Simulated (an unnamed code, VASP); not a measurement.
**AlP: VASP beside the unnamed code**

One calculation is typed for both programs; each brings its own data sets. How far apart do they land? The cell is taken from a series of runs on this material, whose earlier steps may have relaxed, scaled, displaced or heated it; both programs get it as it stands.

Main program and level: unnamed code; plane waves, with VASP 6.6.1 beside it; PBE.

## (1) Set-up

Symmetry: I-4m2, No. 119, tetragonal system. The conventional cell has a = 3.972 Å, b = 3.972 Å, c = 5.398 Å, α = 90.00°, β = 90.00°, γ = 90.00°. Nearest to Al lie 4 P at 2.40 Å. P has 4 Al at 2.40 Å nearest. Farther neighbours are not listed.

## (2) the unnamed code: zone-centre phonons, PBE

The unnamed code runs on its PAW soft_1 files.

Second derivatives magnify differences that forces hide, and they need a tight electronic threshold.

File input.yaml:

```yaml
crystal:
  lattice:
    - [0.0, 2.8086501082, 2.6988080032]
    - [2.8086501082, 0.0, 2.6988080032]
    - [2.8086501082, 2.8086501082, 0.0]
  atoms:
    - { symbol: Al, position: [0.0, 0.0, 0.0] }
    - { symbol: P, position: [0.75, 0.75, 0.75] }
kpoints:
  mp_grid: { grid: [12, 12, 12] }
hamiltonian:
  xc: pbe
  pseudopotentials: { kind: paw, paw: { folder: soft_1 } }
scf:
  occupations: { method: fixed }
output:
  eigenvalues: true
phonons:
  method: dfpt
  dielectric: true
  rigid_motions: translations
```

The run is started by

```console
> dft run input.yaml --threads 4 --pin off --max-ram 10240MiB --backend cpu --events-out ev --progress --plain --runs-dir out
```

Numbers of over 12 decimals in the logs are rounded to 6 here.

The log of the run:

```text
Engine: dft, aarch64-unknown-linux-gnu
Pseudopotentials: kind: paw
Pseudopotential: Al, paw, valence charge 3, recommended cutoff 420 eV (normal), soft_1/Al.paw
Pseudopotential: P, paw, valence charge 5, recommended cutoff 420 eV (normal), soft_1/P.paw
Functional definition: PBE
  parameter kappa = 0.804
  parameter beta = 0.066725
  exchange = pbe_x(kappa = kappa, mu = beta*pi^2/3)
  correlation = pbe_c(beta = beta)
Crystal: 2 atoms, lattice volume = 42.579 Å³
Basis set: ecut = 420 eV, 845 PW (Γ), exchange–correlation on 54×54×54 points (8 copies of the dense FFT grid, shifted against one another)
Bands: 8, of which v1, the nominal top of the filled ones, is band 4 counted from 1 (3 counted from 0)
Symmetry: 8 space group operations
k-points: 868 of 1728 (irreducible under 1 space group operation, time reversal used)
Non-local potential: Al, projectors of the file, l = 0: 2, l = 1: 2, l = 2: 1
Non-local potential: P, projectors of the file, l = 0: 2, l = 1: 2, l = 2: 1
PAW form: soft (Blöchl's): semilocal exchange-correlation on the pseudo side does not see the compensation charge
PAW one-centre angular grid: Al, 110 points (default); XC on 64 Gauss nodes
PAW one-centre angular grid: P, 110 points (default); XC on 64 Gauss nodes
Initial density: superposition of atomic densities (chi_scale 0.1, normalization cell, long waves kept (reshape's long-wave potential 0.00 eV rms))
Initial wavefunctions: pseudopotential atomic-orbital guess
Functional: x = pbe(κ = 0.804, μ = 0.219515), c = pbe(β = 0.066725)
SCF iter   1: F=—  HF=-1294.689748 eV  |F-HF|=—  |Δ(HF+E_count)|=         —  Δρ=4.25e-2  dr2=1.03e0  ethr=3.10e-3  ⟨swp⟩=5.3  Hψ=51267  notcnv=0  defer=1698
preconditioner: auto → none  [insulator: Δε(μ)=1.986 eV  Ē_g=9.991 eV  n_scr=8 (ndim 8)  ℏωp=16.1 eV  f_vac=0.000  ε∞_Penn≈3.6]
SCF iter   2: F=—  HF=-1294.447322 eV  |F-HF|=—  |Δ(HF+E_count)|=   2.42e-1  Δρ=1.83e-2  dr2=1.02e-1  ethr=3.10e-3  ⟨swp⟩=3.4  Hψ=19713  notcnv=0  defer=1684
SCF iter   3: F=—  HF=-1294.434335 eV  |F-HF|=—  |Δ(HF+E_count)|=   1.30e-2  Δρ=6.43e-3  dr2=1.44e-2  ethr=1.27e-3  ⟨swp⟩=1.9  Hψ=8226  notcnv=0  defer=1696
SCF iter   4: F=—  HF=-1294.433120 eV  |F-HF|=—  |Δ(HF+E_count)|=   1.22e-3  Δρ=4.63e-4  dr2=8.07e-5  ethr=1.80e-4  ⟨swp⟩=3.0  Hψ=10790  notcnv=0  defer=1732
SCF iter   5: F=—  HF=-1294.433164 eV  |F-HF|=—  |Δ(HF+E_count)|=   4.46e-5  Δρ=6.53e-5  dr2=1.36e-6  ethr=1.01e-6  ⟨swp⟩=2.1  Hψ=11954  notcnv=0  defer=1713
SCF iter   6: F=—  HF=-1294.433165 eV  |F-HF|=—  |Δ(HF+E_count)|=   1.09e-6  Δρ=1.35e-5  dr2=5.47e-8  ethr=1.70e-8  ⟨swp⟩=2.3  Hψ=10205  notcnv=0  defer=1029
SCF iter   7: F=—  HF=-1294.433166 eV  |F-HF|=—  |Δ(HF+E_count)|=   1.96e-8  Δρ=8.89e-7  dr2=4.91e-10  ethr=6.84e-10  ⟨swp⟩=2.4  Hψ=10088  notcnv=0  defer=1034
SCF iter   8: F=-1294.433166 eV  HF=-1294.433166 eV  |F-HF|=1.59e-12  |Δ(HF+E_count)|=  1.04e-10  Δρ=1.63e-7  dr2=6.76e-12  ethr=1.25e-12  ⟨swp⟩=10.3  Hψ=59163  notcnv=0
SCF 1 converged in 8 iterations: F = -1294.433166 eV  dr2 = 6.76e-12
  greatest PAW one-centre occupation: 0.773 electrons in one spin orbital (limit 2), on the P atom at site 1 (counted from 0), in its partial waves of l = 0
NSCF: frozen V_eff on 3 k-points
DFPT response loops at Γ: preconditioner auto → none (the input reference at scf.mixing.eps_inf says where Resta's filter doesn't serve); β = 0.50; Broyden in place of MSR1
── the response to a field inside a basis, on 12×12×12 k-points: an SCF that follows is theirs, and a resumed run solves both again ──
Bands: 5, of which v1, the nominal top of the filled ones, is band 4 counted from 1 (3 counted from 0)
k-points: 468 of 1728 (irreducible under 2 space group operations, time reversal used)
Initial density: handed on by an earlier stage of this run
Initial wavefunctions: pseudopotential atomic-orbital guess (no wavefunctions were taken with the density)
Eigensolver: Dense (468 Hₖ)
SCF iter   1: F=—  HF=-1294.432738 eV  |F-HF|=—  |Δ(HF+E_count)|=         —  Δρ=2.13e-5  dr2=3.34e-8  ethr=1.00e-1
preconditioner: auto → none  [insulator: Δε(μ)=1.541 eV  Ē_g=7.651 eV  n_scr=8 (ndim 8)  ℏωp=16.1 eV  f_vac=0.000  ε∞_Penn≈5.4]
SCF iter   2: F=-1294.432738 eV  HF=-1294.432738 eV  |F-HF|=9.73e-8  |Δ(HF+E_count)|=   2.84e-7  Δρ=1.08e-5  dr2=8.80e-9  ethr=4.18e-10
SCF 1 converged in 2 iterations: F = -1294.432738 eV  dr2 = 8.80e-9
DFPT response loops at Γ: mixed as the last ones told, above
SCF converged after 8 iterations
Free energy (F): -1294.433166 eV
Harris-Foulkes:  -1294.433166 eV  (|F-HF|=1.59e-12)
Internal energy: -1294.433166 eV  (E = F + TS)
E sigma→0 (E₀):  -1294.433166 eV
Fermi energy:    4.724709 eV
--- Per-component energies (eV) ---
  E_band       = 2.205466
  E_kinetic    = 90.772311
  E_local      = -81.636231  (includes V_loc(G=0)·N_el)
  E_nonlocal   = 42.259057
  E_hartree    = 25.885545
  E_xc         = -110.332065
  E_vxc        = -89.793037  (∫ρ·V_xc dr)
  E_paw        = -1027.606140  (= ΣΔE_a)
  E_vpaw       = -11.167721  (= ΣTr[D̂ρ^β])
  E_aug_tail   = -0.000002  (compensation charges beyond the density's cutoff)
  E_ewald      = -233.775640
  E_smearing   = -0.000000  (= −TS)
  E_closure    = 0.000000  (closes the sum)
  Σ components = -1294.433166   (vs F -1294.433166, Δ=0.00e0)
--- Band table (eV; the first three rows and the last of 868) ---
  k-point 0: bands = ["-6.6361", "4.5510", "4.5510", "4.7247", "7.5201", "9.0785", "9.1327", "9.1327"]
  k-point 1: bands = ["-6.5629", "3.9716", "4.4757", "4.6154", "7.9038", "9.1617", "9.2611", "9.2916"]
  k-point 2: bands = ["-6.3489", "2.7700", "4.2907", "4.4646", "8.0029", "9.5161", "9.5195", "10.0507"]
  k-point 867: bands = ["-5.0670", "-0.7165", "3.7245", "4.0223", "7.2184", "9.2457", "9.6207", "12.7649"]
--- Phonons (Γ-DFPT): 4 representative perturbations + reference, on 868 of 1728 k-points (Σ response iterations 12) ---
  k mesh reduced under 1 symmetry operation, with k and −k counted as one. Each operation leaves every solved perturbation unchanged. A smaller set is not considered because the run solves the response to a homogeneous field
  ASR residual: 2.739e-5 → 0.000e0 eV/Å²; symmetrization residual: 1.083e-6 eV/Å²
  ASR residual per site (eV/Å²): 1.07e-5 2.74e-5
  Γ frequencies (cm⁻¹): 0.00 0.00 0.00 412.81 416.90 416.90
  ε∞ (high-frequency dielectric tensor):
        8.259455     0.000000     0.000000
        0.000000     8.259455     0.000000
        0.000000     0.000000     8.049404
  ε⁰ (static dielectric tensor: ions relaxed, cell fixed):
       10.725969     0.000000    -0.000000
        0.000000    10.725969     0.000000
       -0.000000     0.000000    10.244472
  ε⁰ − ε∞ (ionic part):
        2.466513     0.000000    -0.000000
        0.000000     2.466513     0.000000
       -0.000000     0.000000     2.195068
  softest optical mode at Γ: 412.81 cm⁻¹; the repairs (sum rule, projections) moved no ω² at Γ by more than (0.55 cm⁻¹)²
  Born effective charges Z* (e; rows j = field, columns β = displacement):
    site 0:
         2.31281    0.00000   -0.00000
         0.00000    2.31281    0.00000
        -0.00000    0.00000    2.16045
    site 1:
        -2.31281   -0.00000    0.00000
         0.00000   -2.31281   -0.00000
         0.00000   -0.00000   -2.16045
  Z* charge neutrality: 1.769e-4 e pre-enforcement
  solved inside a basis spanned on kpoints, on 12×12×12 k-points, its susceptibility summed on 16×16×16: ε∞ is read to err by 2.2e-2, Z* by 7.4e-3 e (field_mesh: kpoints solves on kpoints); Z* is corrected for what the basis lacks
  optical modes at Γ without the LO–TO term, one row a degenerate level:
      ω (cm⁻¹)  modes    IR ((D/Å)²/amu)
        412.81      1             7.4676
        416.90      2            17.1162
  optical modes at Γ + LO–TO along q̂ = [1.0000, 0.0000, 0.0000]:
      ω (cm⁻¹)  modes    IR ((D/Å)²/amu)
        412.81      1             7.4676
        416.90      1             8.5581
        475.08      1             8.5581
  optical modes at Γ + LO–TO along q̂ = [0.0000, 1.0000, 0.0000]:
      ω (cm⁻¹)  modes    IR ((D/Å)²/amu)
        412.81      1             7.4676
        416.90      1             8.5581
        475.08      1             8.5581
  optical modes at Γ + LO–TO along q̂ = [0.0000, 0.0000, 1.0000]:
      ω (cm⁻¹)  modes    IR ((D/Å)²/amu)
        416.90      2            17.1162
        465.71      1             7.4676
```

Wall time 62 s (4 threads of Arm Neoverse V1, shared host); peak memory 1.2 GiB.

Reading the cycles: dr2 is the Hartree energy of the density residual (eV), the measure of convergence; HF is the Harris–Foulkes estimate of the energy, which meets the free energy F at convergence.

[end of part 1 of 2]

[Lines on the potential files, build, host, timing and source positions are cut from VASP's logs without a mark.]

[Logs are printed without paths, hosts, clocks, repeated set-up lines and the standing remarks that a program may print on its own settings, such as how far it seeks lower states.]

[Hosts, paths, dates, database ids (printed as entryN), source tags and the programs' standing remarks are cut or masked in the printed files.]

[VASP runs that did not converge can be left out without a line of their own.]
